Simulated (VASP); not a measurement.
# ZnAg (R3m) in VASP: further runs

The runs below take ZnAg through single point, with PBEsol.

Everything below comes from runs of VASP 6.6.1. Logs are shortened: lines on timing, memory, paths and dates and some standing lists are left out, and cuts for length are marked.

## (1) The cell of the first run

Symmetry: R3m, No. 160, trigonal system. Conventional cell: a = 4.463 Å, b = 4.463 Å, c = 5.466 Å, α = 90.00°, β = 90.00°, γ = 120.00°. Zn (site symmetry 3m) has 1 Ag at 1.59 Å within 2.1 Å. Within 2.1 Å of Ag (site symmetry 3m) lie 1 Zn at 1.59 Å.

## (2) Single point, PBEsol (shortest bond scaled by 0.58)

Contents of INCAR:

```
SYSTEM = ZnAg
ALGO = Normal ; EDIFF = 1E-6
ENCUT = 520 ; GGA = PS
ISIF = 2 ; ISMEAR = -1
LASPH = .True. ; LCHARG = .True.
LELF = .True. ; LREAL = .False.
LVHAR = .True. ; LWAVE = .False.
NBANDS = 18 ; NELM = 60
PREC = Accurate ; SIGMA = 0.05
```

Contents of KPOINTS:

```
k-points
0
Gamma
  10 10 10
  0 0 0
```

Contents of POSCAR:

```
ZnAg
1.0
    3.1560000000      0.0000000000      0.0000000000
    0.0000000000      3.1560000000      0.0000000000
    0.0000000000      0.0000000000      3.1560000000
Zn Ag
1 1
Direct
    0.3950000000      0.3950000000      0.3950000000
    0.1050000000      0.1050000000      0.1050000000
```

Potentials or basis: VASP PAW PBE potentials, release 64 (Zn, Ag).

Run with:

```console
$ cat potpaw_PBE.64/Zn/POTCAR potpaw_PBE.64/Ag/POTCAR > POTCAR
$ mpirun -np 1 vasp_std > vasp.out
```

OUTCAR:

```text
SYSTEM = ZnAg
   EDIFF = 1E-6
   ENCUT = 520
   GGA = PS
   ISIF = 2
   ISMEAR = -1
   LASPH = .True.
   LREAL = .False.
   NELM = 60
   PREC = Accurate

 ion  position               nearest neighbor table
   1  0.395  0.395  0.395-   2 1.59   2 2.59   2 2.59   2 2.59   2 3.30   2 3.30   2 3.30
   2  0.105  0.105  0.105-   1 1.59   1 2.59   1 2.59   1 2.59   1 3.30   1 3.30   1 3.30

 -----------------------------------------------------------------------------
|                                                                             |
|           W    W    AA    RRRRR   N    N  II  N    N   GGGG   !!!           |
|           W    W   A  A   R    R  NN   N  II  NN   N  G    G  !!!           |
|           W    W  A    A  R    R  N N  N  II  N N  N  G       !!!           |
|           W WW W  AAAAAA  RRRRR   N  N N  II  N  N N  G  GGG   !            |
|           WW  WW  A    A  R   R   N   NN  II  N   NN  G    G                |
|           W    W  A    A  R    R  N    N  II  N    N   GGGG   !!!           |
|                                                                             |
|     The distance between some ions is very small. Please check the          |
|     nearest-neighbor list in the OUTCAR file.                               |
|     I HOPE YOU KNOW WHAT YOU ARE DOING!                                     |
|                                                                             |
 -----------------------------------------------------------------------------

  LATTYP: Found a simple cubic cell.
 ALAT       =     3.1560000000

  Lattice vectors:

 A1 = (   3.1560000000,   0.0000000000,   0.0000000000)
 A2 = (   0.0000000000,   3.1560000000,   0.0000000000)
 A3 = (   0.0000000000,   0.0000000000,   3.1560000000)

Analysis of symmetry for initial positions (statically):
=====================================================================
 Subroutine PRICEL returns:
 Original cell was already a primitive cell.

 Routine SETGRP: Setting up the symmetry group for a
 simple cubic supercell.

 Subroutine GETGRP returns: Found  6 space group operations
 (whereof  6 operations were pure point group operations)
 out of a pool of 48 trial point group operations.

The static configuration has the point symmetry C_3v.

Analysis of symmetry for dynamics (positions and initial velocities):
=====================================================================
 Subroutine PRICEL returns:
 Original cell was already a primitive cell.

 Routine SETGRP: Setting up the symmetry group for a
 simple cubic supercell.

 Subroutine GETGRP returns: Found  6 space group operations
 (whereof  6 operations were pure point group operations)
 out of a pool of 48 trial point group operations.

The dynamic configuration has the point symmetry C_3v.

 Subroutine INISYM returns: Found  6 space group operations
 (whereof  6 operations are pure point group operations),
 and found     1 'primitive' translations

----------------------------------------------------------------------------------------

                                     Primitive cell

  volume of cell :      31.4348

  direct lattice vectors                    reciprocal lattice vectors
     3.156000000  0.000000000  0.000000000     0.316856781  0.000000000  0.000000000
     0.000000000  3.156000000  0.000000000     0.000000000  0.316856781  0.000000000
     0.000000000  0.000000000  3.156000000     0.000000000  0.000000000  0.316856781

  length of vectors
     3.156000000  3.156000000  3.156000000     0.316856781  0.316856781  0.316856781

  position of ions in fractional coordinates (direct lattice)
     0.395000000  0.395000000  0.395000000
     0.105000000  0.105000000  0.105000000

  ion indices of the primitive-cell ions
   primitive index   ion index
                 1           1
                 2           2

----------------------------------------------------------------------------------------

 KPOINTS: k-points

Automatic generation of k-mesh.
 Grid dimensions read from file:
 generate k-points for:   10   10   10

 Generating k-lattice:

  Cartesian coordinates                     Fractional coordinates (reciprocal lattice)
     0.031685678  0.000000000  0.000000000     0.100000000  0.000000000  0.000000000
     0.000000000  0.031685678  0.000000000     0.000000000  0.100000000  0.000000000
     0.000000000  0.000000000  0.031685678     0.000000000  0.000000000  0.100000000

  Length of vectors
     0.031685678  0.031685678  0.031685678

  Shift w.r.t. Gamma in fractional coordinates (k-lattice)
     0.000000000  0.000000000  0.000000000

 Subroutine IBZKPT returns following result:
 ===========================================

 Found    116 irreducible k-points:

 Following reciprocal coordinates:
            Coordinates               Weight
  0.000000  0.000000  0.000000      1.000000
  0.100000  0.000000  0.000000      6.000000
  0.200000  0.000000  0.000000      6.000000
  0.300000  0.000000  0.000000      6.000000
  0.400000  0.000000  0.000000      6.000000
  0.500000  0.000000  0.000000      3.000000
[... 16 lines left out ...]
  0.300000  0.300000  0.000000      6.000000
 -0.300000  0.300000  0.000000      6.000000
 [... further k-points ...]
   k-points           NKPTS =    116   k-points in BZ     NKDIM =    116   number of bands    NBANDS=     18
   number of dos      NEDOS =    301   number of ions     NIONS =      2
   total plane-waves  NPLWV =  13824
   dimension x,y,z NGX =    24 NGY =   24 NGZ =   24
   dimension x,y,z NGXF=    48 NGYF=   48 NGZF=   48
   ions per type =               1   1
   NGX,Y,Z   is equivalent  to a cutoff of  12.64, 12.64, 12.64 a.u.
   NGXF,Y,Z  is equivalent  to a cutoff of  25.28, 25.28, 25.28 a.u.
 SYSTEM =  ZnAg
   PREC   = accura    normal or accurate (medium, high low for compatibility)
   ISTART =      0    job   : 0-new  1-cont  2-samecut
   ICHARG =      2    charge: 1-file 2-atom 10-const
   ISPIN  =      1    spin polarized calculation?
   LNONCOLLINEAR =      F non collinear calculations
   LSORBIT =      F    spin-orbit coupling
   LASPH  =      T    aspherical Exc in radial PAW
   ENCUT  =  520.0 eV  38.22 Ry    6.18 a.u.   5.87  5.87  5.87*2*pi/ulx,y,z
   NELM   =     60;   NELMIN=  2; NELMDL= -5     # of ELM steps
   EDIFF  = 0.1E-05   stopping-criterion for ELM
   LREAL  =      F    real-space projection
   EDIFFG = 0.1E-04   stopping-criterion for IOM
   NSW    =      0    number of steps for IOM
   IBRION =     -1    ionic relax: 0-MD 1-quasi-New 2-CG
   NFREE  =      0    steps in history (QN), initial steepest desc. (CG)
   ISIF   =      2    stress and relaxation
   ISYM   =      2    0-nonsym 1-usesym 2-fastsym
   POTIM  = 0.5000    time-step for ionic-motion
   TEBEG  =    0.0;   TEEND  =   0.0 temperature during run
   PSTRESS=    0.0 pullay stress
   NELECT =      23.0000    total number of electrons
   NUPDOWN=      -1.0000    fix difference up-down
   EMIN   =  10.00;   EMAX   =-10.00  energy-range for DOS
   EFERMI =   0.00;   METHOD = LEGACY
   ISMEAR =    -1;   SIGMA  =   0.05  broadening in eV -4-tet -1-fermi 0-gaus
   EFERMI_NEDOS =   21; number of points for ismear=-14 and -15
   IALGO  =     38    algorithm
   IMIX   =      4    mixing-type and parameters
     AMIX     =   0.40;   BMIX     =  1.00
     AMIX_MAG =   1.60;   BMIX_MAG =  1.00
  volume/ion in A,a.u.               =      15.72       106.07
  Fermi-wavevector in a.u.,A,eV,Ry     =   1.475187  2.787699 29.608687  2.176177
  Thomas-Fermi vector in A             =   2.589867
   LORBIT       =      0    0 simple, 1 ext, 2 COOP (PROOUT), +10 PAW based schemes
   GGA     = PS    functional components
   LHFCALC =     F    Hartree Fock is set to
   AEXX    =    0.0000 exact exchange contribution
   IVDW    =     0    specifies the selected vdW correction
   LEPSILON=     F    determine dielectric tensor
   LRPA    =     F    only Hartree local field effects (RPA)
 non-spin polarized calculation
  energy-cutoff  :      520.00
  volume of cell :       31.43
 maximum number of plane-waves:       870
   NGX = 11   NGY = 11   NGZ = 11

 number of electron      23.0000016 magnetization

 Free energy of the ion-electron system (eV)
  ---------------------------------------------------
  ext. energy  EPLUGINS =         0.00000000
  ---------------------------------------------------
  free energy    TOTEN  =         5.96164282 eV

  energy without entropy =        5.96579790  energy(sigma->0) =        5.96372036

 E-fermi :   6.5736     XC(G=0): -11.9269

 val. band max:        6.4610249258   @ k =   0.4000   0.4000   0.2000
 cond. band min:       6.5850656578   @ k =  -0.4000   0.4000   0.1000
 fundamental gap:      0.1240407320
 Fermi energy:         6.5735788381

 k-point     1 :       0.0000    0.0000    0.0000
  band No.  band energies     occupation
      1      -4.6265      2.00000
      2      -4.5311      2.00000
      3      -4.5311      2.00000
      4      -3.0039      2.00000
      5      -2.1037      2.00000
      6      -2.1037      2.00000
[... 10 lines left out ...]
     17      15.5589      0.00000
     18      25.2675      0.00000

 k-point     2 :       0.1000    0.0000    0.0000
  band No.  band energies     occupation
      1      -4.6317      2.00000
      2      -4.5457      2.00000
      3      -4.4738      2.00000
      4      -2.8450      2.00000
      5      -2.1396      2.00000
      6      -2.0722      2.00000
[... 10 lines left out ...]
     17      17.8217      0.00000
     18      24.4356      0.00000

 k-point     3 :       0.2000    0.0000    0.0000
  band No.  band energies     occupation
      1      -4.6290      2.00000
      2      -4.5837      2.00000
      3      -4.3382      2.00000
      4      -2.4268      2.00000
      5      -2.2289      2.00000
      6      -1.9483      2.00000
[... 10 lines left out ...]
     17      20.8309      0.00000
     18      23.0668      0.00000

 k-point     4 :       0.3000    0.0000    0.0000
  band No.  band energies     occupation
      1      -4.6303      2.00000
      2      -4.6173      2.00000
      3      -4.1736      2.00000
      4      -2.3314      2.00000
      5      -2.0927      2.00000
      6      -1.5101      2.00000
[... 375 lines left out ...]
      4      -2.4711      2.00000
      5      -1.8686      2.00000
      6      -0.3885      2.00000
[... 10 lines left out ...]
     17      20.3898      0.00000
     18      21.0049      0.00000

 k-point    23 :       0.3000    0.3000    0.0000
  band No.  band energies     occupation
      1      -4.6254      2.00000
      2      -4.4940      2.00000
      3      -4.0270      2.00000
      4      -2.4188      2.00000
      5      -1.8568      2.00000
      6      -0.6010      2.00000
[... 10 lines left out ...]
     17      21.7511      0.00000
     18      23.6648      0.00000

 k-point    24 :      -0.3000    0.3000    0.0000
  band No.  band energies     occupation
      1      -4.6379      2.00000
      2      -4.4780      2.00000
      3      -4.0592      2.00000
      4      -2.4880      2.00000
      5      -1.8667      2.00000
      6      -0.5548      2.00000
[... 10 lines left out ...]
     17      21.1132      0.00000
     18      22.6085      0.00000

 [... further k-points ...]
[... 5 lines left out ...]
  --------------------------------------------------------------------------------------
  -------------------------------------------------------------------------------------
  Total       21.8156390     21.8156390     21.8156390     20.5626575     20.5626575     20.5626575
  in kB     1111.9046250   1111.9046250   1111.9046250   1048.0423708   1048.0423708   1048.0423708
  external PRESSURE =    1111.9046250 kB  Pullay stress =       0.0000000 kB

 VOLUME and BASIS-vectors are now :
 -----------------------------------------------------------------------------
  energy-cutoff  :      520.00
  volume of cell :       31.43
      direct lattice vectors                 reciprocal lattice vectors
     3.156000000  0.000000000  0.000000000     0.316856781  0.000000000  0.000000000
     0.000000000  3.156000000  0.000000000     0.000000000  0.316856781  0.000000000
     0.000000000  0.000000000  3.156000000     0.000000000  0.000000000  0.316856781

 POSITION                                       TOTAL-FORCE (eV/Angst)
 -----------------------------------------------------------------------------------
      1.24662      1.24662      1.24662        23.065012     23.065012     23.065012
      0.33138      0.33138      0.33138       -23.065012    -23.065012    -23.065012
 -----------------------------------------------------------------------------------
    total drift:                                0.001165      0.001165      0.001153

  FREE ENERGIE OF THE ION-ELECTRON SYSTEM (eV)
  ---------------------------------------------------
  free  energy   TOTEN  =         5.9616428193 eV

  energy  without entropy=        5.9657978951  energy(sigma->0) =        5.96372036
```

It took 15 s on 1 thread of Intel Xeon 6975P-C (Granite Rapids), shared host; peak memory 0.19 GiB.

Results:

```
Free energy            : 5.9616 eV
Pressure               : 111.2 GPa
Largest force          : 39.950 eV/Å
Band gap on the k mesh : zero (an odd number of electrons rules out a gap without spin polarisation)
```

Forces on the atoms (eV/Å):
```
Zn   23.065  23.065  23.065
Ag  -23.065 -23.065 -23.065
```

Stress tensor (GPa, compression positive):
```
111.19 104.80 104.80
104.80 111.19 104.80
104.80 104.80 111.19
```

Caveat: the cell differs from its parent crystal (shortest bond scaled by 0.58); atoms lie so close that the PAW spheres overlap strongly, which falsifies energies and pressures; the cell stands under pressure; the PAW data sets were made with another functional, which shifts forces and pressure a little.

## (3) Single point, PBEsol (shortest bond scaled by 0.58)

Contents of INCAR:

```
PREC = Accurate
ENCUT = 520
EDIFF = 1E-6
ISMEAR = -1
SIGMA = 0.05
LREAL = False
LASPH = True
NELM = 60
ALGO = Normal
ISIF = 2
LWAVE = False
LCHARG = False
GGA = PS
NBANDS = 18
```

Contents of KPOINTS:

```
regular mesh
0
Gamma
  10 10 10
```

POSCAR is that of step 2.

Potentials or basis: VASP PAW PBE potentials, release 64 (Zn, Ag).

Run with:

```console
$ cat potpaw_PBE.64/Zn/POTCAR potpaw_PBE.64/Ag/POTCAR > POTCAR
$ mpirun -np 1 vasp_std > vasp.out
```

Wall time 15 s (1 thread of Intel Xeon 6975P-C (Granite Rapids), shared host); peak memory 0.19 GiB.

The run converged. Its results:

```
Free energy            : 5.9616 eV
Pressure               : 111.2 GPa
Largest force          : 39.950 eV/Å
Band gap on the k mesh : zero (an odd number of electrons rules out a gap without spin polarisation)
```

Forces on the atoms (eV/Å):
```
Zn   23.065  23.065  23.065
Ag  -23.065 -23.065 -23.065
```

Stress tensor (GPa, compression positive):
```
111.19 104.80 104.80
104.80 111.19 104.80
104.80 104.80 111.19
```

Levels at points of the mesh, in eV from the Fermi level:
| k point | band 7 | band 8 | band 9 | band 10 | band 11 | band 12 | band 13 | band 14 | band 15 | band 16 |
| --- | --- | --- | --- | --- | --- | --- | --- | --- | --- | --- |
| (0.00, 0.00, 0.00) | -6.25 | -6.25 | -4.87 | -4.87 | -4.51 | 7.21 | 7.21 | 7.96 | 8.23 | 8.99 |
| (0.50, 0.00, 0.00) | -5.88 | -5.74 | -5.02 | -4.81 | -4.48 | -2.88 | 8.45 | 9.30 | 10.71 | 10.84 |
| (0.50, 0.50, 0.00) | -5.89 | -5.75 | -5.13 | -4.61 | -1.80 | -1.17 | 0.54 | 2.40 | 11.15 | 13.87 |
| (0.50, 0.50, 0.50) | -6.69 | -6.69 | -4.64 | -4.64 | 1.89 | 1.97 | 1.97 | 2.52 | 6.09 | 6.42 |

Caveat: the cell differs from its parent crystal (shortest bond scaled by 0.58); atoms lie so close that the PAW spheres overlap strongly, which falsifies energies and pressures; the cell stands under pressure; the PAW data sets were made with another functional, which shifts forces and pressure a little.

The gap in the log of VASP goes by the Fermi energy; the results here count the filled bands.